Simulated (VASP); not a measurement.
## A VASP study of Aluminum (PBEsol): structure first, properties next

How well does PBEsol reproduce what experiment finds for Aluminum? The cell is relaxed first, and properties follow on it. The steps: full relaxation (PBEsol), second relaxation, density, ELF and potential (PBEsol), band structure (PBEsol), total and projected DOS (PBEsol), core-level energies (PBEsol), optical spectrum (PBEsol), volume scan with PBEsol, fit for PBEsol and bands along the symmetry lines (PBEsol), changed input. The start is a cell from a database of measured crystal structures.

Main program and level: VASP 6.6.1; PBEsol; plane waves and PAW (Al).

**What experiment says.**

“The interpretation of polycrystalline coherent inelastic neutron scattering from aluminium” (2013, pmc:3831299) quotes from earlier work for Al, face-centred cubic (bulk crystal): lattice constant a (cubic lattice constant) 4.0495 Å [literature comparison value; measurement temperature not stated]; bulk modulus 76.9 GPa [literature comparison value; Voigt average; temperature not stated].

## 1. The starting structure

Before any relaxation, the start is as follows. The structure is cubic, space group Fm-3m (No. 225). Conventional cell: a = 4.050 Å, b = 4.050 Å, c = 4.050 Å, α = 90.00°, β = 90.00°, γ = 90.00°. Nearest to Al lie 12 Al at 2.86 Å.

## 2. Full relaxation (PBEsol)

Properties are meant for the cell that this level of theory prefers, so cell and atoms are relaxed first (ISIF = 3) until forces and stress are small; EDIFFG sets the threshold. PBEsol restores the gradient expansion of exchange and is tuned for the cells of solids.

INCAR reads:

```
SYSTEM = Al
PREC = Accurate
ENCUT = 400
EDIFF = 1E-06
NELM = 100
ISMEAR = 1
SIGMA = 0.2
LREAL = .FALSE.
ALGO = Normal
GGA = PS
NBANDS = 7
LORBIT = 11
LWAVE = .FALSE.
LCHARG = .FALSE.
KPAR = 2
IBRION = 2
NSW = 60
ISIF = 3
EDIFFG = -0.01
```

POSCAR reads:

```
Al
1.0
    0.0000000000      2.0248050000      2.0248050000
    2.0248050000      0.0000000000      2.0248050000
    2.0248050000      2.0248050000      0.0000000000
Al
1
Direct
    0.0000000000      0.0000000000      0.0000000000
```

KPOINTS reads:

```
Automatic mesh
0
Gamma
9 9 9
0 0 0
```

Potentials, in the order of the species: Al (PBE family, release 64).

Run with:

```
$ mpirun -np 2 vasp_std
```

The log of the run:

```text
[banner, memory and clock lines left out]
running    2 mpi-ranks, on    1 nodes
 distrk:  each k-point on    1 cores,    2 groups
 distr:  one band on    1 cores,    1 groups

 POSCAR found type information on POSCAR Al
 POSCAR found :  1 types and       1 ions
|                                                                             |
|               ----> ADVICE to this user running VASP <----                  |
|                                                                             |
|     You enforced a specific xc type in the INCAR file but a different       |
|     [... a line on the potential file left out ...]
|     I HOPE YOU KNOW WHAT YOU ARE DOING!                                     |
|                                                                             |

 LDA part: xc-table for (Slater+PW92), standard interpolation
 POSCAR, INCAR and KPOINTS ok, starting setup
 FFT: planning ... GRIDC
 FFT: planning ... GRID_SOFT
 FFT: planning ... GRID
 WAVECAR not read
 entering main loop
       N       E                     dE             d eps       ncg     rms          rms(c)
DAV:   1    -0.283367956786E+01   -0.28337E+01   -0.70073E+02   511   0.174E+02
DAV:   2    -0.408043976941E+01   -0.12468E+01   -0.11744E+01   665   0.187E+01
DAV:   3    -0.408747143006E+01   -0.70317E-02   -0.70281E-02   672   0.152E+00
DAV:   4    -0.408748304475E+01   -0.11615E-04   -0.11615E-04   749   0.565E-02
DAV:   5    -0.408748305715E+01   -0.12403E-07   -0.12515E-07   686   0.124E-03    0.138E+00
DAV:   6    -0.407081722780E+01    0.16666E-01   -0.21474E-03   658   0.219E-01    0.788E-01
DAV:   7    -0.405952325449E+01    0.11294E-01   -0.59068E-03   581   0.350E-01    0.165E-01
DAV:   8    -0.405950940378E+01    0.13851E-04   -0.23739E-05   777   0.370E-02    0.766E-03
DAV:   9    -0.405950871825E+01    0.68553E-06   -0.31173E-07   644   0.273E-03
   1 F= -.40595087E+01 E0= -.40592152E+01  d E =-.405951E+01
 curvature:   0.00 expect dE= 0.000E+00 dE for cont linesearch  0.000E+00
 trial: gam= 0.00000 g(F)=  0.412E-65 g(S)=  0.424E-02 ort = 0.000E+00 (trialstep = 0.100E+01)
 search vector abs. value=  0.424E-02
 bond charge predicted
       N       E                     dE             d eps       ncg     rms          rms(c)
DAV:   1    -0.406153175879E+01   -0.20224E-02   -0.30419E-02   609   0.795E-01    0.144E-01
DAV:   2    -0.406137911471E+01    0.15264E-03   -0.17286E-04   623   0.994E-02    0.546E-02
DAV:   3    -0.406127938350E+01    0.99731E-04   -0.35895E-05   644   0.251E-02    0.173E-02
DAV:   4    -0.406127409114E+01    0.52924E-05   -0.31043E-06   686   0.755E-03    0.115E-02
DAV:   5    -0.406127411940E+01   -0.28268E-07   -0.17270E-08   273   0.994E-04
   2 F= -.40612741E+01 E0= -.40607048E+01  d E =-.176540E-02
 trial-energy change:   -0.001765  1 .order   -0.001736   -0.004236    0.000764
 step:   0.8517(harm=  0.8473)  dis= 0.00000  next Energy=    -4.061331 (dE=-0.182E-02)
 bond charge predicted
       N       E                     dE             d eps       ncg     rms          rms(c)
DAV:   1    -0.406133734707E+01   -0.63256E-04   -0.65794E-04   616   0.117E-01    0.211E-02
DAV:   2    -0.406133362544E+01    0.37216E-05   -0.37609E-06   616   0.147E-02    0.811E-03
DAV:   3    -0.406133098359E+01    0.26418E-05   -0.79429E-07   602   0.372E-03    0.251E-03
DAV:   4    -0.406133074919E+01    0.23439E-06   -0.60325E-08   273   0.108E-03
   3 F= -.40613307E+01 E0= -.40608072E+01  d E =-.182203E-02
 curvature:  -0.42 expect dE=-0.579E-08 dE for cont linesearch -0.579E-08
 trial: gam= 0.00000 g(F)=  0.423E-66 g(S)=  0.137E-07 ort =-0.761E-05 (trialstep = 0.970E+00)
 search vector abs. value=  0.138E-07
 reached required accuracy - stopping structural energy minimisation
```

It took 3.4 s on 2 MPI ranks of Intel Xeon Platinum 8259CL at 2.50GHz (Skylake/Cascade Lake), shared host; peak memory 0.22 GiB.

The logs omit lines about the potential files and the build; timing stands in the text.

From OUTCAR (step 2):

```text
ion  position               nearest neighbor table
   1  0.000  0.000  0.000-

  LATTYP: Found a face centered cubic cell.
 ALAT       =     4.0496100000

 Subroutine GETGRP returns: Found 48 space group operations
 (whereof 48 operations were pure point group operations)

The static configuration has the point symmetry O_h .

 Found     35 irreducible k-points:

   k-points           NKPTS =     35   k-points in BZ     NKDIM =     35   number of bands    NBANDS=      7

   dimension x,y,z NGX =    20 NGY =   20 NGZ =   20
   dimension x,y,z NGXF=    40 NGYF=   40 NGZF=   40

   ENCUT  =  400.0 eV  29.40 Ry    5.42 a.u.   4.67  4.67  4.67*2*pi/ulx,y,z

   NELECT =       3.0000    total number of electrons

 k-points in reciprocal lattice and weights: Automatic mesh
   0.00000000  0.00000000  0.00000000       0.001
   0.11111111  0.00000000  0.00000000       0.011
   0.22222222  0.00000000  0.00000000       0.011
   0.33333333  0.00000000  0.00000000       0.011
   0.44444444  0.00000000  0.00000000       0.011
   0.11111111  0.11111111  0.00000000       0.008
   0.22222222  0.11111111  0.00000000       0.033
   0.33333333  0.11111111  0.00000000       0.033
   0.44444444  0.11111111  0.00000000       0.033
[...]
-0.33333333  0.44444444  0.11111111       0.033
  -0.33333333  0.44444444  0.22222222       0.033

 average (electrostatic) potential at core
       1 -72.1335

 E-fermi :   8.0688

 k-point     1 :       0.0000    0.0000    0.0000
  band No.  band energies     occupation
      1      -3.1261      2.00000
      2      20.7879      0.00000
      3      20.7879      0.00000
      4      20.7879      0.00000
      5      22.3910      0.00000
      6      22.3910      0.00000
    ...

 k-point     2 :       0.1111    0.0000    0.0000
  band No.  band energies     occupation
      1      -2.7875      2.00000
      2      17.0499      0.00000
      3      19.9881      0.00000
      4      19.9881      0.00000
      5      23.0023      0.00000
      6      23.6925      0.00000
    ...

 k-point     3 :       0.2222    0.0000    0.0000
  band No.  band energies     occupation
      1      -1.7767      2.00000
      2      12.6210      0.00000
      3      19.2198      0.00000
      4      19.2198      0.00000
      5      22.6597      0.00000
      6      23.4907      0.00000
    ...

  Total        0.0003073      0.0003073      0.0003073      0.0000000     -0.0000000      0.0000000
  in kB        0.0302931      0.0302931      0.0302931      0.0000000     -0.0000000      0.0000000
  external PRESSURE =       0.0302931 kB  Pullay stress =       0.0000000 kB

  energy-cutoff  :      400.00
  volume of cell :       16.26
      direct lattice vectors                 reciprocal lattice vectors
    -0.000000000  2.010571742  2.010571742    -0.248685481  0.248685481  0.248685481
     2.010571742  0.000000000  2.010571742     0.248685481 -0.248685481  0.248685481
     2.010571742  2.010571742 -0.000000000     0.248685481  0.248685481 -0.248685481

 POSITION                                       TOTAL-FORCE (eV/Angst)
 -----------------------------------------------------------------------------------
      0.00000      0.00000      0.00000         0.000000      0.000000     -0.000000
 -----------------------------------------------------------------------------------
    total drift:                                0.000000      0.000000     -0.000000

  FREE ENERGIE OF THE ION-ELECTRON SYSTEM (eV)
  ---------------------------------------------------
  free  energy   TOTEN  =        -4.0613307492 eV

  energy  without entropy=       -4.0597600633  energy(sigma->0) =       -4.06080719

 reached required accuracy - stopping structural energy minimisation

 total charge
# of ion       s       p       d       tot
------------------------------------------
    1        0.429   0.346   0.000   0.775

[... 3 further parts left out ...]
```

CONTCAR:

```
Al
   1.00000000000000
    -0.0000000000000000    2.0105717419606535    2.0105717419606535
     2.0105717419606535    0.0000000000000000    2.0105717419606535
     2.0105717419606535    2.0105717419606535   -0.0000000000000000
  Al
     1
Direct
     0.0000000000000000    0.0000000000000000    0.0000000000000000
```

This run has no spin polarisation. Its electron count is odd, so without a moment it is a metal by construction. The k-mesh is coarse for a metal. The PAW data sets were made with PBE, which is usual practice but a small mismatch for other functionals. The run keeps the 48 symmetry operations of its start, so it cannot find a distortion of lower symmetry.

Step by step:

| step | energy less that of the first step (eV) | largest force (eV/Å) | pressure (GPa) | volume (Å³) |
| --- | --- | --- | --- | --- |
| 1 | 0.0000 | 0.0000 | -1.65 | 16.60 |
| 2 | -0.0018 | 0.0000 | 0.31 | 16.20 |
| 3 | -0.0018 | 0.0000 | 0.00 | 16.26 |

| conventional cell, symmetrised | before | after | change |
| --- | --- | --- | --- |
| a (Å) | 4.050 | 4.021 | -0.7 % |
| b (Å) | 4.050 | 4.021 | -0.7 % |
| c (Å) | 4.050 | 4.021 | -0.7 % |
| volume (Å³/atom) | 16.60 | 16.26 | -2.1 % |

The relaxed structure:

```
Al
1.0
     0.00000    2.01057    2.01057
     2.01057    0.00000    2.01057
     2.01057    2.01057    0.00000
Al
1
Direct
  0.00000 0.00000 0.00000
```

Numbers from this step:

```yaml
electrons: 3
bands: 7
irreducible_k_points: 35
symmetry_operations: 48
free_energy_toten: -4.061 eV
energy_at_zero_smearing: -4.061 eV
fermi_energy: 8.069 eV
pressure: 0.003029 GPa
metallic: yes
scf_cycles_over_all_ionic_steps: 18
```

It ends with forces that vanish by symmetry and a pressure of 0.00 GPa. The volume lies -2.1 % from that of the database's start, which holds the thermal and zero-point expansion of its experiment.

## 3. Second relaxation

The basis stayed that of the start cell while the cell moved. A rerun from the cell reached resets it; the error of the finite cutoff stays. The mesh changes with the cell too.

INCAR is that of step 2.

POSCAR reads:

```
Al
1.0
    0.0000000000      2.0105717420      2.0105717420
    2.0105717420      0.0000000000      2.0105717420
    2.0105717420      2.0105717420      0.0000000000
Al
1
Direct
    0.0000000000      0.0000000000      0.0000000000
```

KPOINTS reads:

```
Automatic mesh
0
Gamma
10 10 10
0 0 0
```

Run with:

```
$ mpirun -np 2 vasp_std
```

The log of the run:

```text
[banner, memory and clock lines left out]
running    2 mpi-ranks, on    1 nodes
 distrk:  each k-point on    1 cores,    2 groups
 distr:  one band on    1 cores,    1 groups

 POSCAR found type information on POSCAR Al
 POSCAR found :  1 types and       1 ions
 [... a notice as in an earlier step ...]

 LDA part: xc-table for (Slater+PW92), standard interpolation
 POSCAR, INCAR and KPOINTS ok, starting setup
 FFT: planning ... GRIDC
 FFT: planning ... GRID_SOFT
 FFT: planning ... GRID
 WAVECAR not read
 entering main loop
       N       E                     dE             d eps       ncg     rms          rms(c)
DAV:   1    -0.282507118668E+01   -0.28251E+01   -0.68743E+02   686   0.170E+02
DAV:   2    -0.409571344746E+01   -0.12706E+01   -0.12503E+01   903   0.188E+01
DAV:   3    -0.410238878952E+01   -0.66753E-02   -0.66755E-02   938   0.152E+00
DAV:   4    -0.410239833292E+01   -0.95434E-05   -0.95439E-05   980   0.478E-02
DAV:   5    -0.410239833793E+01   -0.50102E-08   -0.42926E-08   952   0.876E-04    0.142E+00
DAV:   6    -0.408485036898E+01    0.17548E-01   -0.22621E-03   854   0.222E-01    0.808E-01
DAV:   7    -0.407307200276E+01    0.11778E-01   -0.61072E-03   819   0.353E-01    0.170E-01
DAV:   8    -0.407305588135E+01    0.16121E-04   -0.23964E-05   994   0.373E-02    0.991E-03
DAV:   9    -0.407305510021E+01    0.78114E-06   -0.39705E-07   910   0.310E-03
   1 F= -.40730551E+01 E0= -.40719946E+01  d E =-.407306E+01
 curvature:   0.00 expect dE= 0.000E+00 dE for cont linesearch  0.000E+00
 trial: gam= 0.00000 g(F)=  0.241E-64 g(S)=  0.368E-03 ort = 0.000E+00 (trialstep = 0.100E+01)
 search vector abs. value=  0.368E-03
 bond charge predicted
       N       E                     dE             d eps       ncg     rms          rms(c)
DAV:   1    -0.407324369992E+01   -0.18782E-03   -0.25993E-03   826   0.231E-01    0.423E-02
DAV:   2    -0.407323006678E+01    0.13633E-04   -0.14367E-05   854   0.286E-02    0.169E-02
DAV:   3    -0.407322139896E+01    0.86678E-05   -0.36669E-06   861   0.795E-03    0.500E-03
DAV:   4    -0.407322116540E+01    0.23355E-06   -0.20982E-07   406   0.202E-03
   2 F= -.40732212E+01 E0= -.40722432E+01  d E =-.166065E-03
 trial-energy change:   -0.000166  1 .order   -0.000164   -0.000368    0.000040
 step:   0.9028(harm=  0.9028)  dis= 0.00000  next Energy=    -4.073221 (dE=-0.166E-03)
 reached required accuracy - stopping structural energy minimisation
```

Elapsed: 3.2 s, on 2 MPI ranks; peak memory 0.22 GiB; 4.1 s of CPU time.

OUTCAR, selected parts (step 3):

```text
  LATTYP: Found a face centered cubic cell.
 ALAT       =     4.0211434840

The static configuration has the point symmetry O_h .

 Found     47 irreducible k-points:

   k-points           NKPTS =     47   k-points in BZ     NKDIM =     47   number of bands    NBANDS=      7

   ENCUT  =  400.0 eV  29.40 Ry    5.42 a.u.   4.64  4.64  4.64*2*pi/ulx,y,z

   NELECT =       3.0000    total number of electrons

 E-fermi :   8.3090

 k-point     1 :       0.0000    0.0000    0.0000
  band No.  band energies     occupation
      1      -3.1015      2.00000
      2      20.9025      0.00000
      3      20.9025      0.00000
      4      20.9025      0.00000
      5      22.5616      0.00000
      6      22.5616      0.00000
    ...

 k-point     2 :       0.1000    0.0000    0.0000
  band No.  band energies     occupation
      1      -2.8259      2.00000
      2      17.6168      0.00000
      3      20.2124      0.00000
      4      20.2124      0.00000
      5      23.1735      0.00000
      6      23.6703      0.00000
    ...

  Total        0.0054264      0.0054264      0.0054264      0.0000000      0.0000000      0.0000000
  in kB        0.5387777      0.5387777      0.5387777      0.0000000      0.0000000      0.0000000
  external PRESSURE =       0.5387777 kB  Pullay stress =       0.0000000 kB

  energy-cutoff  :      400.00
  volume of cell :       16.14
      direct lattice vectors                 reciprocal lattice vectors
     0.000000000  2.005682330  2.005682330    -0.249291721  0.249291721  0.249291721
     2.005682330  0.000000000  2.005682330     0.249291721 -0.249291721  0.249291721
     2.005682330  2.005682330  0.000000000     0.249291721  0.249291721 -0.249291721

 POSITION                                       TOTAL-FORCE (eV/Angst)
 -----------------------------------------------------------------------------------
      0.00000      0.00000      0.00000         0.000000      0.000000      0.000000
 -----------------------------------------------------------------------------------
    total drift:                                0.000000      0.000000     -0.000000

  FREE ENERGIE OF THE ION-ELECTRON SYSTEM (eV)
  ---------------------------------------------------
  free  energy   TOTEN  =        -4.0732211654 eV

  energy  without entropy=       -4.0702871564  energy(sigma->0) =       -4.07224316

 total charge
# of ion       s       p       d       tot
------------------------------------------
    1        0.427   0.348   0.000   0.775

[... 4 parts as in an earlier step ...]

[... 6 further parts left out ...]
```

CONTCAR:

```
Al
   1.00000000000000
     0.0000000000000000    2.0056823303372240    2.0056823303372240
     2.0056823303372240    0.0000000000000000    2.0056823303372240
     2.0056823303372240    2.0056823303372240    0.0000000000000000
  Al
     1
Direct
     0.0000000000000000    0.0000000000000000    0.0000000000000000
```

The steps of the relaxation:

| step | energy less that of the first step (eV) | largest force (eV/Å) | pressure (GPa) | volume (Å³) |
| --- | --- | --- | --- | --- |
| 1 | 0.0000 | 0.0000 | -0.50 | 16.26 |
| 2 | -0.0002 | 0.0000 | 0.05 | 16.14 |

| conventional cell, symmetrised | before | after | change |
| --- | --- | --- | --- |
| a (Å) | 4.021 | 4.011 | -0.2 % |
| b (Å) | 4.021 | 4.011 | -0.2 % |
| c (Å) | 4.021 | 4.011 | -0.2 % |
| volume (Å³/atom) | 16.26 | 16.14 | -0.7 % |

The relaxed structure:

```xyz
1
Lattice="0.0000 2.0057 2.0057 2.0057 0.0000 2.0057 2.0057 2.0057 0.0000" Properties=species:S:1:pos:R:3 pbc="T T T"
Al    0.0000    0.0000    0.0000
```

Numbers from this step:

* irreducible k-points: 47
* free energy (TOTEN): -4.073 eV
* energy at zero smearing: -4.072 eV
* Fermi energy: 8.309 eV
* pressure: 0.05388 GPa
* SCF cycles over all ionic steps: 13

It ends with forces that vanish by symmetry and a pressure of 0.05 GPa.

(Continued in part 2 of 5.)

[Lines on the potential files, build, host, timing and source positions are cut from VASP's logs without a mark.]

[Logs are printed without paths, hosts, clocks, repeated set-up lines and the standing remarks that a program may print on its own settings, such as how far it seeks lower states.]

[Hosts, paths, dates, database ids (printed as entryN), source tags and the programs' standing remarks are cut or masked in the printed files.]

[A measured line is paired with the nearest computed mode of its activity, which favours agreement.]

[In band tables of VASP the shares of atoms and orbitals are scaled to a sum of 1 inside the atoms' spheres.]
